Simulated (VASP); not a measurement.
# CdAu (Pm-3m) in VASP: a series of runs

The runs below take CdAu through single point, with PBEsol.

All numbers are computed with VASP 6.6.1; they aren't measurements. Logs are shortened: lines on timing, memory, paths and dates and some standing lists are left out, and cuts for length are marked.

### Step 1. The cell of the first run

The structure is cubic, space group Pm-3m (No. 221). Conventional cell: a = 3.250 Å, b = 3.250 Å, c = 3.250 Å, α = 90.00°, β = 90.00°, γ = 90.00°. Within 3.7 Å of Cd (site symmetry m-3m) lie 8 Au at 2.81 Å and 6 Cd at 3.25 Å. Within 3.7 Å of Au (site symmetry m-3m) lie 8 Cd at 2.81 Å and 6 Au at 3.25 Å.

### Step 2. Single point, PBEsol (17.16 Å³/atom)

Input file INCAR:

```
SYSTEM = CdAu
ALGO = Fast
EDIFF = 1E-7
ENCUT = 520
GGA = PS
ISIF = 2
ISMEAR = 0
LASPH = .TRUE.
LCHARG = .FALSE.
LREAL = .FALSE.
LWAVE = .FALSE.
NBANDS = 18
NELM = 100
PREC = Accurate
SIGMA = 0.1
```

Input file KPOINTS:

```
k-points
0
G
  12 12 12
  0 0 0
```

Input file POSCAR:

```
CdAu
1.0
    3.2498361776      0.0000000000      0.0000000000
    0.0000000000      3.2498361776      0.0000000000
    0.0000000000      0.0000000000      3.2498361776
Cd Au
1 1
Direct
    0.5000000000      0.5000000000      0.5000000000
    0.0000000000      0.0000000000      0.0000000000
```

Potentials or basis: VASP PAW PBE potentials, release 64 (Cd, Au).

Command:

```
cat potpaw_PBE.64/Cd/POTCAR potpaw_PBE.64/Au/POTCAR > POTCAR
mpirun -np 1 vasp_std > vasp.out
```

OUTCAR:

```text
SYSTEM = CdAu
   EDIFF = 1E-7
   ENCUT = 520
   GGA = PS
   ISIF = 2
   ISMEAR = 0
   LASPH = .TRUE.
   LREAL = .FALSE.
   NELM = 100
   PREC = Accurate

 ion  position               nearest neighbor table
   1  0.500  0.500  0.500-   2 2.81   2 2.81   2 2.81   2 2.81   2 2.81   2 2.81   2 2.81   2 2.81

   2  0.000  0.000  0.000-   1 2.81   1 2.81   1 2.81   1 2.81   1 2.81   1 2.81   1 2.81   1 2.81

  LATTYP: Found a simple cubic cell.
 ALAT       =     3.2498361776

  Lattice vectors:

 A1 = (   3.2498361776,   0.0000000000,   0.0000000000)
 A2 = (   0.0000000000,   3.2498361776,   0.0000000000)
 A3 = (   0.0000000000,   0.0000000000,   3.2498361776)

Analysis of symmetry for initial positions (statically):
=====================================================================
 Subroutine PRICEL returns:
 Original cell was already a primitive cell.

 Routine SETGRP: Setting up the symmetry group for a
 simple cubic supercell.

 Subroutine GETGRP returns: Found 48 space group operations
 (whereof 48 operations were pure point group operations)
 out of a pool of 48 trial point group operations.

The static configuration has the point symmetry O_h .

Analysis of symmetry for dynamics (positions and initial velocities):
=====================================================================
 Subroutine PRICEL returns:
 Original cell was already a primitive cell.

 Routine SETGRP: Setting up the symmetry group for a
 simple cubic supercell.

 Subroutine GETGRP returns: Found 48 space group operations
 (whereof 48 operations were pure point group operations)
 out of a pool of 48 trial point group operations.

The dynamic configuration has the point symmetry O_h .

 Subroutine INISYM returns: Found 48 space group operations
 (whereof 48 operations are pure point group operations),
 and found     1 'primitive' translations

----------------------------------------------------------------------------------------

                                     Primitive cell

  volume of cell :      34.3229

  direct lattice vectors                    reciprocal lattice vectors
     3.249836178  0.000000000  0.000000000     0.307707818  0.000000000  0.000000000
     0.000000000  3.249836178  0.000000000     0.000000000  0.307707818  0.000000000
     0.000000000  0.000000000  3.249836178     0.000000000  0.000000000  0.307707818

  length of vectors
     3.249836178  3.249836178  3.249836178     0.307707818  0.307707818  0.307707818

  position of ions in fractional coordinates (direct lattice)
[... 74 lines left out ...]
   LNONCOLLINEAR =      F non collinear calculations
   LSORBIT =      F    spin-orbit coupling
   LASPH  =      T    aspherical Exc in radial PAW
   ENCUT  =  520.0 eV  38.22 Ry    6.18 a.u.   6.04  6.04  6.04*2*pi/ulx,y,z
   NELM   =    100;   NELMIN=  2; NELMDL= -5     # of ELM steps
   EDIFF  = 0.1E-06   stopping-criterion for ELM
   LREAL  =      F    real-space projection
   EDIFFG = 0.1E-05   stopping-criterion for IOM
   NSW    =      0    number of steps for IOM
   IBRION =     -1    ionic relax: 0-MD 1-quasi-New 2-CG
   NFREE  =      0    steps in history (QN), initial steepest desc. (CG)
   ISIF   =      2    stress and relaxation
   ISYM   =      2    0-nonsym 1-usesym 2-fastsym
   POTIM  = 0.5000    time-step for ionic-motion
   TEBEG  =    0.0;   TEEND  =   0.0 temperature during run
   PSTRESS=    0.0 pullay stress
   NELECT =      23.0000    total number of electrons
   NUPDOWN=      -1.0000    fix difference up-down
   EMIN   =  10.00;   EMAX   =-10.00  energy-range for DOS
   EFERMI =   0.00;   METHOD = LEGACY
   ISMEAR =     0;   SIGMA  =   0.10  broadening in eV -4-tet -1-fermi 0-gaus
   EFERMI_NEDOS =   21; number of points for ismear=-14 and -15
   IALGO  =     68    algorithm
   IMIX   =      4    mixing-type and parameters
     AMIX     =   0.40;   BMIX     =  1.00
     AMIX_MAG =   1.60;   BMIX_MAG =  1.00
  volume/ion in A,a.u.               =      17.16       115.81
  Fermi-wavevector in a.u.,A,eV,Ry     =   1.432592  2.707207 27.923522  2.052321
  Thomas-Fermi vector in A             =   2.552203
   LORBIT       =      0    0 simple, 1 ext, 2 COOP (PROOUT), +10 PAW based schemes
   GGA     = PS    functional components
   LHFCALC =     F    Hartree Fock is set to
   AEXX    =    0.0000 exact exchange contribution
   IVDW    =     0    specifies the selected vdW correction
   LEPSILON=     F    determine dielectric tensor
   LRPA    =     F    only Hartree local field effects (RPA)
 non-spin polarized calculation
 RMM-DIIS sequential band-by-band and
 Gauss-broadening in eV      SIGMA  =   0.10
  energy-cutoff  :      520.00
  volume of cell :       34.32
 maximum number of plane-waves:       952
   NGX = 13   NGY = 13   NGZ = 13

 number of electron      22.9999989 magnetization

 Free energy of the ion-electron system (eV)
  ---------------------------------------------------
  ext. energy  EPLUGINS =         0.00000000
  ---------------------------------------------------
  free energy    TOTEN  =        -5.40753879 eV

  energy without entropy =       -5.40558117  energy(sigma->0) =       -5.40655998

 E-fermi :   7.0469     XC(G=0): -12.6676

 val. band max:        7.0312523406   @ k =   0.3333   0.2500   0.0000
 cond. band min:       7.1023145022   @ k =   0.3333   0.3333   0.0000
 fundamental gap:      0.0710621616
 Fermi energy:         7.0468922636

 k-point     1 :       0.0000    0.0000    0.0000
  band No.  band energies     occupation
      1      -3.4200      2.00000
      2      -2.8123      2.00000
      3      -2.8123      2.00000
      4      -1.8975      2.00000
      5      -1.8975      2.00000
      6      -1.8975      2.00000
[... 481 lines left out ...]
      5      -1.6341      2.00000
      6       0.6309      2.00000
[... 10 lines left out ...]
     17      19.3805      0.00000
     18      20.3479      0.00000

 [... further k-points ...]
[... 5 lines left out ...]
  --------------------------------------------------------------------------------------
  -------------------------------------------------------------------------------------
  Total        2.0105311      2.0105311      2.0105311      0.0000000      0.0000000     -0.0000000
  in kB       93.8505842     93.8505842     93.8505842      0.0000000      0.0000000     -0.0000000
  external PRESSURE =      93.8505842 kB  Pullay stress =       0.0000000 kB

 VOLUME and BASIS-vectors are now :
 -----------------------------------------------------------------------------
  energy-cutoff  :      520.00
  volume of cell :       34.32
      direct lattice vectors                 reciprocal lattice vectors
     3.249836178  0.000000000  0.000000000     0.307707818  0.000000000  0.000000000
     0.000000000  3.249836178  0.000000000     0.000000000  0.307707818  0.000000000
     0.000000000  0.000000000  3.249836178     0.000000000  0.000000000  0.307707818

 POSITION                                       TOTAL-FORCE (eV/Angst)
 -----------------------------------------------------------------------------------
      1.62492      1.62492      1.62492         0.000000      0.000000      0.000000
      0.00000      0.00000      0.00000         0.000000      0.000000      0.000000
 -----------------------------------------------------------------------------------
    total drift:                                0.000000      0.000000     -0.000000

  FREE ENERGIE OF THE ION-ELECTRON SYSTEM (eV)
  ---------------------------------------------------
  free  energy   TOTEN  =        -5.4075387873 eV

  energy  without entropy=       -5.4055811684  energy(sigma->0) =       -5.40655998
```

stdout:

```text
POSCAR found type information on POSCAR CdAu
 POSCAR found :  2 types and       2 ions
 scaLAPACK will be used
 -----------------------------------------------------------------------------
|                                                                             |
|                                                                             |
|     You enforced a specific xc type in the INCAR file but a different       |
|     I HOPE YOU KNOW WHAT YOU ARE DOING!                                     |
|                                                                             |
 -----------------------------------------------------------------------------

 LDA part: xc-table for (Slater+PW92), standard interpolation
 POSCAR, INCAR and KPOINTS ok, starting setup
 FFT: planning ... GRIDC
 FFT: planning ... GRID_SOFT
 FFT: planning ... GRID
 WAVECAR not read
 entering main loop
WARNING in EDDRMM: call to ZHEGV failed, returncode =   8  4     18
```

Run time: 52 s. Hardware: 1 thread of Intel Xeon 8259CL, shared host; peak memory 0.18 GiB.

What came out:

| Item | Value |
| --- | --- |
| Free energy | -5.4075 eV |
| Pressure | 9.4 GPa |
| Band gap on the k mesh | zero (an odd number of electrons rules out a gap without spin polarisation) |

Levels at points of the mesh, in eV from the Fermi level:
```csv
k point,band 7,band 8,band 9,band 10,band 11,band 12,band 13,band 14,band 15,band 16
"(0.00, 0.00, 0.00)",-5.29,-5.29,-3.83,-3.83,-3.83,4.82,4.82,4.82,8.96,12.39
"(0.50, 0.00, 0.00)",-5.75,-5.18,-4.98,-4.98,-4.12,-2.76,10.97,10.97,11.31,11.44
"(0.50, 0.50, 0.00)",-4.92,-4.00,-4.00,-3.42,-2.04,-2.04,0.61,2.77,11.40,11.60
"(0.50, 0.50, 0.50)",-6.27,-6.27,-3.37,-3.37,2.16,2.42,3.99,3.99,3.99,5.61
```

Caveat: the cell stands under pressure; the PAW data sets were made with another functional, which shifts forces and pressure a little; spin-orbit coupling is left out, which moves the levels of the heavy elements.

### Step 3. Single point, PBEsol (17.71 Å³/atom)

This run uses another cell than the first one, of 17.71 Å³/atom.

Input file INCAR:

```
PREC = Accurate ; ENCUT = 520
EDIFF = 1E-6 ; ISMEAR = 0
SIGMA = 0.1 ; LREAL = F
LASPH = T ; NELM = 60
ALGO = Normal ; ISIF = 2
LWAVE = F ; LCHARG = F
GGA = PS ; NBANDS = 18
```

Input file KPOINTS:

```
Automatic mesh
0
Gamma
  12 12 12
```

Input file POSCAR:

```
CdAu
1.0
    3.2840474936      0.0000000000      0.0000000000
    0.0000000000      3.2840474936      0.0000000000
    0.0000000000      0.0000000000      3.2840474936
Cd Au
1 1
Direct
    0.5000000000      0.5000000000      0.5000000000
    0.0000000000      0.0000000000      0.0000000000
```

Potentials or basis: VASP PAW PBE potentials, release 64 (Cd, Au).

Command:

```
cat potpaw_PBE.64/Cd/POTCAR potpaw_PBE.64/Au/POTCAR > POTCAR
mpirun -np 1 vasp_std > vasp.out
```

Run time: 43 s. Hardware: 1 thread of Intel Xeon 8259CL, shared host; peak memory 0.18 GiB.

The run converged. Its results:

```
Free energy            : -5.4548 eV
Pressure               : 4.5 GPa
Band gap on the k mesh : zero (an odd number of electrons rules out a gap without spin polarisation)
```

Levels at points of the mesh, in eV from the Fermi level:
```
           k point  band 8  band 9  band 10  band 11  band 12  band 13  band 14  band 15
(0.00, 0.00, 0.00)   -5.16   -3.77    -3.77    -3.77     4.79     4.79     4.79     8.58
(0.50, 0.00, 0.00)   -5.06   -4.83    -4.83    -4.03    -2.72    10.75    10.75    11.18
(0.50, 0.50, 0.00)   -3.94   -3.94    -3.36    -1.91    -1.91     0.50     2.59    11.19
(0.50, 0.50, 0.50)   -6.06   -3.32    -3.32     2.04     2.31     3.93     3.93     3.93
```

Caveat: the cell stands under pressure; the PAW data sets were made with another functional, which shifts forces and pressure a little; spin-orbit coupling is left out, which moves the levels of the heavy elements.

(Continued in part 2 of 2.)

The gap in the log of VASP goes by the Fermi energy; the results here count the filled bands.